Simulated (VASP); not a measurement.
# YSc (P-6m2) in VASP: notebook

The runs below take YSc through single point, with r2SCAN.

Everything below comes from runs of VASP 6.6.1. Logs are shortened: lines on timing, memory, paths and dates and some standing lists are left out, and cuts for length are marked.

### 1 The cell of the first run

It takes space group P-6m2 (No. 187, hexagonal). The conventional cell has a = 3.520 Å, b = 3.520 Å, c = 5.242 Å, α = 90.00°, β = 90.00°, γ = 120.00°. Y (site symmetry -6m2) has 6 Sc at 3.32 Å and 6 Y at 3.52 Å as nearest neighbours. Sc (site symmetry -6m2) is surrounded by 6 Y at 3.32 Å and 6 Sc at 3.52 Å.

The cell comes from a database or a generator and needn't be the stable form of this composition.

### 2 Single point, r2SCAN (strain +0.000 along x and y, -0.030 along z, atoms carried along)

POSCAR reads:

```
YSc
1.0
    3.5201658294      0.0000000000      0.0000000000
   -1.7600829147      3.0485530338      0.0000000000
    0.0000000000      0.0000000000      5.2419927334
Y Sc
1 1
Direct
    0.0000000000      0.0000000000      0.0000000000
    0.3333333333      0.6666666667      0.5000000000
```

INCAR.step1 reads:

```
SYSTEM = YSc
PREC     = Accurate       ! precision mode
ENCUT    = 520            ! plane-wave cutoff, eV
ISMEAR   = 0              ! smearing method
SIGMA    = 0.15           ! smearing width, eV
LREAL    = .FALSE.        ! projectors in reciprocal space
LASPH    = .TRUE.         ! aspherical terms in the spheres
NELM     = 100            ! most SCF steps
NBANDS   = 18             ! bands
GGA      = PE             ! functional
ALGO     = Normal         ! electronic algorithm
EDIFF    = 1E-4           ! SCF threshold, eV
LWAVE    = .TRUE.         ! write WAVECAR
LCHARG   = .FALSE.        ! write CHGCAR
```

INCAR.step2 reads:

```
SYSTEM = YSc
PREC     = Accurate       ! precision mode
ENCUT    = 520            ! plane-wave cutoff, eV
EDIFF    = 1E-6           ! SCF threshold, eV
ISMEAR   = 0              ! smearing method
SIGMA    = 0.15           ! smearing width, eV
LREAL    = .FALSE.        ! projectors in reciprocal space
LASPH    = .TRUE.         ! aspherical terms in the spheres
NELM     = 100            ! most SCF steps
ALGO     = Normal         ! electronic algorithm
ISIF     = 2              ! what is computed and relaxed
LWAVE    = .FALSE.        ! write WAVECAR
LCHARG   = .FALSE.        ! write CHGCAR
METAGGA  = R2SCAN         ! meta-GGA
LMIXTAU  = .TRUE.       
NBANDS   = 18             ! bands
ISTART   = 1
```

KPOINTS reads:

```
Automatic mesh
0
G
  15 15 10
  0 0 0
```

Potentials or basis: VASP PAW PBE potentials, release 64 (Y_sv, Sc_sv).

Started as:

```
$ cat potpaw_PBE.64/Y_sv/POTCAR potpaw_PBE.64/Sc_sv/POTCAR > POTCAR
$ cp INCAR.step1 INCAR
$ mpirun -np 1 vasp_std > vasp.out
$ cp INCAR.step2 INCAR
$ mpirun -np 1 vasp_std > vasp.out
```

OUTCAR:

```text
SYSTEM = YSc
   PREC = Accurate
   ENCUT = 520
   EDIFF = 1E-6
   ISMEAR = 0
   LREAL = .FALSE.
   LASPH = .TRUE.
   NELM = 100
   ISIF = 2
   METAGGA = R2SCAN
   ISTART = 1

 ion  position               nearest neighbor table
   1  0.000  0.000  0.000-   2 3.32   2 3.32   2 3.32   2 3.32   2 3.32   2 3.32
   2  0.333  0.667  0.500-   1 3.32   1 3.32   1 3.32   1 3.32   1 3.32   1 3.32

  LATTYP: Found a hexagonal cell.
 ALAT       =     3.5201658294
 C/A-ratio  =     1.4891323271

  Lattice vectors:

 A1 = (   3.5201658294,   0.0000000000,   0.0000000000)
 A2 = (  -1.7600829147,   3.0485530338,   0.0000000000)
 A3 = (   0.0000000000,   0.0000000000,   5.2419927334)

Analysis of symmetry for initial positions (statically):
=====================================================================
 Subroutine PRICEL returns:
 Original cell was already a primitive cell.

 Routine SETGRP: Setting up the symmetry group for a
 hexagonal supercell.

 Subroutine GETGRP returns: Found 12 space group operations
 (whereof 12 operations were pure point group operations)
 out of a pool of 24 trial point group operations.

The static configuration has the point symmetry D_3h.

Analysis of symmetry for dynamics (positions and initial velocities):
=====================================================================
 Subroutine PRICEL returns:
 Original cell was already a primitive cell.

 Routine SETGRP: Setting up the symmetry group for a
 hexagonal supercell.

 Subroutine GETGRP returns: Found 12 space group operations
 (whereof 12 operations were pure point group operations)
 out of a pool of 24 trial point group operations.

The dynamic configuration has the point symmetry D_3h.

 Subroutine INISYM returns: Found 12 space group operations
 (whereof 12 operations are pure point group operations),
 and found     1 'primitive' translations

----------------------------------------------------------------------------------------

                                     Primitive cell

  volume of cell :      56.2540

  direct lattice vectors                    reciprocal lattice vectors
     3.520165829  0.000000000  0.000000000     0.284077526  0.164012236  0.000000000
    -1.760082915  3.048553034  0.000000000     0.000000000  0.328024472  0.000000000
     0.000000000  0.000000000  5.241992733     0.000000000  0.000000000  0.190767147

  length of vectors
     3.520165829  3.520165829  5.241992733     0.328024472  0.328024472  0.190767147

  position of ions in fractional coordinates (direct lattice)
     0.000000000  0.000000000  0.000000000
     0.333333333  0.666666667  0.500000000

  ion indices of the primitive-cell ions
   primitive index   ion index
                 1           1
                 2           2

----------------------------------------------------------------------------------------

 KPOINTS: Automatic mesh

Automatic generation of k-mesh.
 Grid dimensions read from file:
 generate k-points for:   15   15   10

 Generating k-lattice:

  Cartesian coordinates                     Fractional coordinates (reciprocal lattice)
     0.018938502  0.010934149  0.000000000     0.066666667  0.000000000  0.000000000
     0.000000000  0.021868298  0.000000000     0.000000000  0.066666667  0.000000000
     0.000000000  0.000000000  0.019076715     0.000000000  0.000000000  0.100000000

  Length of vectors
     0.021868298  0.021868298  0.019076715

  Shift w.r.t. Gamma in fractional coordinates (k-lattice)
     0.000000000  0.000000000  0.000000000

 Subroutine IBZKPT returns following result:
 ===========================================

 Found    162 irreducible k-points:

 Following reciprocal coordinates:
            Coordinates               Weight
  0.000000  0.000000  0.000000      1.000000
  0.066667  0.000000  0.000000      6.000000
  0.133333 -0.000000  0.000000      6.000000
  0.200000  0.000000  0.000000      6.000000
  0.266667 -0.000000  0.000000      6.000000
  0.333333  0.000000  0.000000      6.000000
[... 16 lines left out ...]
  0.333333  0.200000  0.000000     12.000000
  0.400000  0.200000  0.000000      6.000000
 [... further k-points ...]
   k-points           NKPTS =    162   k-points in BZ     NKDIM =    162   number of bands    NBANDS=     18
   number of dos      NEDOS =    301   number of ions     NIONS =      2
   total plane-waves  NPLWV =  31360
   dimension x,y,z NGX =    28 NGY =   28 NGZ =   40
   dimension x,y,z NGXF=    56 NGYF=   56 NGZF=   80
   ions per type =               1   1
   NGX,Y,Z   is equivalent  to a cutoff of  13.22, 13.22, 12.69 a.u.
   NGXF,Y,Z  is equivalent  to a cutoff of  26.45, 26.45, 25.37 a.u.
 SYSTEM =  YSc
   PREC   = accura    normal or accurate (medium, high low for compatibility)
   ISTART =      1    job   : 0-new  1-cont  2-samecut
   ICHARG =      0    charge: 1-file 2-atom 10-const
   ISPIN  =      1    spin polarized calculation?
   LNONCOLLINEAR =      F non collinear calculations
   LSORBIT =      F    spin-orbit coupling
   LASPH  =      T    aspherical Exc in radial PAW
   ENCUT  =  520.0 eV  38.22 Ry    6.18 a.u.   6.55  6.55  9.75*2*pi/ulx,y,z
   NELM   =    100;   NELMIN=  2; NELMDL=  0     # of ELM steps
   EDIFF  = 0.1E-05   stopping-criterion for ELM
   LREAL  =      F    real-space projection
   EDIFFG = 0.1E-04   stopping-criterion for IOM
   NSW    =      0    number of steps for IOM
   IBRION =     -1    ionic relax: 0-MD 1-quasi-New 2-CG
   NFREE  =      0    steps in history (QN), initial steepest desc. (CG)
   ISIF   =      2    stress and relaxation
   ISYM   =      2    0-nonsym 1-usesym 2-fastsym
   POTIM  = 0.5000    time-step for ionic-motion
   TEBEG  =    0.0;   TEEND  =   0.0 temperature during run
   PSTRESS=    0.0 pullay stress
   NELECT =      22.0000    total number of electrons
   NUPDOWN=      -1.0000    fix difference up-down
   EMIN   =  10.00;   EMAX   =-10.00  energy-range for DOS
   EFERMI =   0.00;   METHOD = LEGACY
   ISMEAR =     0;   SIGMA  =   0.15  broadening in eV -4-tet -1-fermi 0-gaus
   EFERMI_NEDOS =   21; number of points for ismear=-14 and -15
   IALGO  =     38    algorithm
   IMIX   =      4    mixing-type and parameters
     AMIX     =   0.40;   BMIX     =  1.00
     AMIX_MAG =   1.60;   BMIX_MAG =  1.00
  volume/ion in A,a.u.               =      28.13       189.81
  Fermi-wavevector in a.u.,A,eV,Ry     =   1.197194  2.262369 19.500878  1.433274
  Thomas-Fermi vector in A             =   2.333115
   LORBIT       =      0    0 simple, 1 ext, 2 COOP (PROOUT), +10 PAW based schemes
   METAGGA = R2SCAN    functional components
   LHFCALC =     F    Hartree Fock is set to
   AEXX    =    0.0000 exact exchange contribution
   IVDW    =     0    specifies the selected vdW correction
   LEPSILON=     F    determine dielectric tensor
   LRPA    =     F    only Hartree local field effects (RPA)
 non-spin polarized calculation
 Gauss-broadening in eV      SIGMA  =   0.15
  energy-cutoff  :      520.00
  volume of cell :       56.25
 maximum number of plane-waves:      1556
 NGX is ok and might be reduce to    28
   NGX = 13   NGY = 13   NGZ = 19

 number of electron      22.0000000 magnetization

 Free energy of the ion-electron system (eV)
  ---------------------------------------------------
  ext. energy  EPLUGINS =         0.00000000
  ---------------------------------------------------
  free energy    TOTEN  =       -31.51581424 eV

  energy without entropy =      -31.47575578  energy(sigma->0) =      -31.49578501

 E-fermi :   3.4332     XC(G=0): -10.3926

 val. band max:        3.4321834652   @ k =   0.2000   0.0667   0.1000
 cond. band min:       3.4400005341   @ k =   0.2667   0.1333   0.4000
 fundamental gap:      0.0078170689
 Fermi energy:         3.4331581819

 k-point     1 :       0.0000    0.0000    0.0000
  band No.  band energies     occupation
      1     -48.2964      2.00000
      2     -40.3836      2.00000
      3     -25.9994      2.00000
      4     -25.8547      2.00000
      5     -25.8547      2.00000
      6     -19.7832      2.00000
[... 10 lines left out ...]
     17       6.0614      0.00000
     18       6.0614      0.00000

 k-point     2 :       0.0667    0.0000    0.0000
  band No.  band energies     occupation
      1     -48.2957      2.00000
      2     -40.3810      2.00000
      3     -25.9981      2.00000
      4     -25.8613      2.00000
      5     -25.8563      2.00000
      6     -19.7803      2.00000
[... 10 lines left out ...]
     17       6.1089      0.00000
     18       6.1518      0.00000

 k-point     3 :       0.1333   -0.0000    0.0000
  band No.  band energies     occupation
      1     -48.2937      2.00000
      2     -40.3738      2.00000
      3     -25.9944      2.00000
      4     -25.8797      2.00000
      5     -25.8607      2.00000
      6     -19.7719      2.00000
[... 10 lines left out ...]
     17       6.2939      0.00000
     18       6.4220      0.00000

 k-point     4 :       0.2000    0.0000    0.0000
  band No.  band energies     occupation
      1     -48.2909      2.00000
      2     -40.3631      2.00000
      3     -25.9891      2.00000
      4     -25.9068      2.00000
      5     -25.8673      2.00000
      6     -19.7595      2.00000
[... 10 lines left out ...]
     17       6.5601      0.00000
     18       6.8663      0.00000

 k-point     5 :       0.2667   -0.0000    0.0000
  band No.  band energies     occupation
      1     -48.2876      2.00000
      2     -40.3508      2.00000
      3     -25.9830      2.00000
      4     -25.9377      2.00000
      5     -25.8748      2.00000
      6     -19.7765      2.00000
[... 10 lines left out ...]
     17       6.8926      0.00000
     18       7.4671      0.00000

 k-point     6 :       0.3333    0.0000    0.0000
  band No.  band energies     occupation
      1     -48.2844      2.00000
      2     -40.3390      2.00000
      3     -25.9771      2.00000
      4     -25.9671      2.00000
      5     -25.8819      2.00000
      6     -19.8831      2.00000
[... 10 lines left out ...]
     17       7.2883      0.00000
     18       8.1868      0.00000

 k-point     7 :       0.4000    0.0000    0.0000
  band No.  band energies     occupation
      1     -48.2819      2.00000
      2     -40.3297      2.00000
      3     -25.9900      2.00000
      4     -25.9725      2.00000
      5     -25.8875      2.00000
      6     -19.9650      2.00000
[... 10 lines left out ...]
     17       7.6809      0.00000
     18       8.7754      0.00000

 k-point     8 :       0.4667    0.0000    0.0000
  band No.  band energies     occupation
      1     -48.2806      2.00000
      2     -40.3246      2.00000
      3     -26.0025      2.00000
      4     -25.9700      2.00000
      5     -25.8906      2.00000
      6     -20.0093      2.00000
[... 10 lines left out ...]
     17       7.8980      0.00000
     18       8.7938      0.00000
[... 229 lines left out ...]
     17       7.4780      0.00000
     18       8.5435      0.00000

 k-point    20 :       0.4000    0.1333    0.0000
  band No.  band energies     occupation
      1     -48.2799      2.00000
      2     -40.3222      2.00000
      3     -25.9948      2.00000
      4     -25.9688      2.00000
      5     -25.9060      2.00000
      6     -19.9805      2.00000
[... 10 lines left out ...]
     17       7.7063      0.00000
     18       8.5415      0.00000

 k-point    21 :       0.2000    0.2000    0.0000
  band No.  band energies     occupation
      1     -48.2836      2.00000
      2     -40.3361      2.00000
      3     -25.9757      2.00000
      4     -25.9608      2.00000
      5     -25.8973      2.00000
      6     -19.8587      2.00000
[... 10 lines left out ...]
     17       7.0002      0.00000
     18       8.4715      0.00000

 k-point    22 :       0.2667    0.2000    0.0000
  band No.  band energies     occupation
      1     -48.2813      2.00000
      2     -40.3274      2.00000
      3     -25.9747      2.00000
      4     -25.9714      2.00000
      5     -25.9103      2.00000
      6     -19.9084      2.00000
[... 10 lines left out ...]
     17       7.2359      0.00000
     18       8.4289      0.00000

 k-point    23 :       0.3333    0.2000    0.0000
  band No.  band energies     occupation
      1     -48.2797      2.00000
      2     -40.3214      2.00000
      3     -25.9835      2.00000
      4     -25.9684      2.00000
      5     -25.9198      2.00000
      6     -19.9393      2.00000
[... 10 lines left out ...]
     17       7.4878      0.00000
     18       8.3962      0.00000

 k-point    24 :       0.4000    0.2000    0.0000
  band No.  band energies     occupation
      1     -48.2792      2.00000
      2     -40.3193      2.00000
      3     -25.9865      2.00000
      4     -25.9674      2.00000
      5     -25.9233      2.00000
      6     -19.9497      2.00000
[... 10 lines left out ...]
     17       7.5929      0.00000
     18       8.3852      0.00000

 [... further k-points ...]
[... 5 lines left out ...]
  --------------------------------------------------------------------------------------
  -------------------------------------------------------------------------------------
  Total        0.3040113      0.3040113      1.1996712      0.0000000      0.0000000     -0.0000000
  in kB        8.6585873      8.6585873     34.1679983      0.0000000      0.0000000     -0.0000000
  external PRESSURE =      17.1617243 kB  Pullay stress =       0.0000000 kB

 VOLUME and BASIS-vectors are now :
 -----------------------------------------------------------------------------
  energy-cutoff  :      520.00
  volume of cell :       56.25
      direct lattice vectors                 reciprocal lattice vectors
     3.520165829  0.000000000  0.000000000     0.284077526  0.164012236  0.000000000
    -1.760082915  3.048553034  0.000000000     0.000000000  0.328024472  0.000000000
     0.000000000  0.000000000  5.241992733     0.000000000  0.000000000  0.190767147

 POSITION                                       TOTAL-FORCE (eV/Angst)
 -----------------------------------------------------------------------------------
      0.00000      0.00000      0.00000         0.000000      0.000000      0.000000
     -0.00000      2.03237      2.62100        -0.000000     -0.000000      0.000000
 -----------------------------------------------------------------------------------
    total drift:                                0.000000     -0.000000     -0.000000

  FREE ENERGIE OF THE ION-ELECTRON SYSTEM (eV)
  ---------------------------------------------------
  free  energy   TOTEN  =       -31.5158142425 eV

  energy  without entropy=      -31.4757557775  energy(sigma->0) =      -31.49578501
```

Run time: 4.6 min. Hardware: 1 thread of Intel Xeon 6975P-C (Granite Rapids), shared host; peak memory 0.34 GiB.

Results:

```yaml
Free_energy: -31.5158 eV
Pressure: 1.7 GPa
Band_gap_on_the_k_mesh: none (metal or under the smearing width)
```

Stress tensor (GPa, compression positive):
```
0.87 0.00 0.00
0.00 0.87 0.00
0.00 0.00 3.42
```

Caveat: the PAW data sets were made with another functional, which shifts forces and pressure a little.

### 3 Single point, r2SCAN (strain -0.030 along x and y, +0.030 along z, atoms carried along)

POSCAR reads:

```
YSc
1.0
    3.4145608545      0.0000000000      0.0000000000
   -1.7072804273      2.9570964428      0.0000000000
    0.0000000000      0.0000000000      5.5662397066
Y Sc
1 1
Direct
    0.0000000000      0.0000000000      0.0000000000
    0.3333333333      0.6666666667      0.5000000000
```

INCAR.step1 reads:

```
SYSTEM = YSc
PREC = Accurate
ENCUT = 520
ISMEAR = 0
SIGMA = 0.15
LREAL = .False.
LASPH = .True.
NELM = 100
NBANDS = 18
GGA = PE
ALGO = Normal
EDIFF = 1E-4
LWAVE = .True.
LCHARG = .False.
```

INCAR.step2 reads:

```
SYSTEM = YSc
PREC = Accurate
ENCUT = 520
EDIFF = 1E-6
ISMEAR = 0
SIGMA = 0.15
LREAL = .False.
LASPH = .True.
NELM = 100
ALGO = Normal
ISIF = 2
LWAVE = .False.
LCHARG = .True.
METAGGA = R2SCAN
LMIXTAU = .True.
LELF = .True.
LVHAR = .True.
NBANDS = 18
ISTART = 1
```

KPOINTS reads:

```
Automatic mesh
0
Gamma
  15 15 10
  0 0 0
```

Potentials or basis: VASP PAW PBE potentials, release 64 (Y_sv, Sc_sv).

Started as:

```
$ cat potpaw_PBE.64/Y_sv/POTCAR potpaw_PBE.64/Sc_sv/POTCAR > POTCAR
$ cp INCAR.step1 INCAR
$ mpirun -np 1 vasp_std > vasp.out
$ cp INCAR.step2 INCAR
$ mpirun -np 1 vasp_std > vasp.out
```

Wall time 4.8 min (1 thread of Intel Xeon 6975P-C (Granite Rapids), shared host); peak memory 0.33 GiB.

The run converged. Its results:

```yaml
Free_energy: -31.5040 eV
Pressure: 2.0 GPa
Band_gap_on_the_k_mesh: none (metal or under the smearing width)
```

Stress tensor (GPa, compression positive):
```
 3.13  0.00  0.00
 0.00  3.13  0.00
 0.00  0.00 -0.40
```

Levels at points of the mesh, in eV from the Fermi level:
```csv
k point,band 8,band 9,band 10,band 11,band 12,band 13,band 14,band 15
"(0.00, 0.00, 0.00)",-22.86,-5.23,-1.91,0.38,1.76,1.76,1.83,2.62
"(0.00, 0.00, 0.50)",-22.86,-3.73,-3.71,0.85,0.89,1.69,1.69,1.98
```

Caveat: the PAW data sets were made with another functional, which shifts forces and pressure a little.
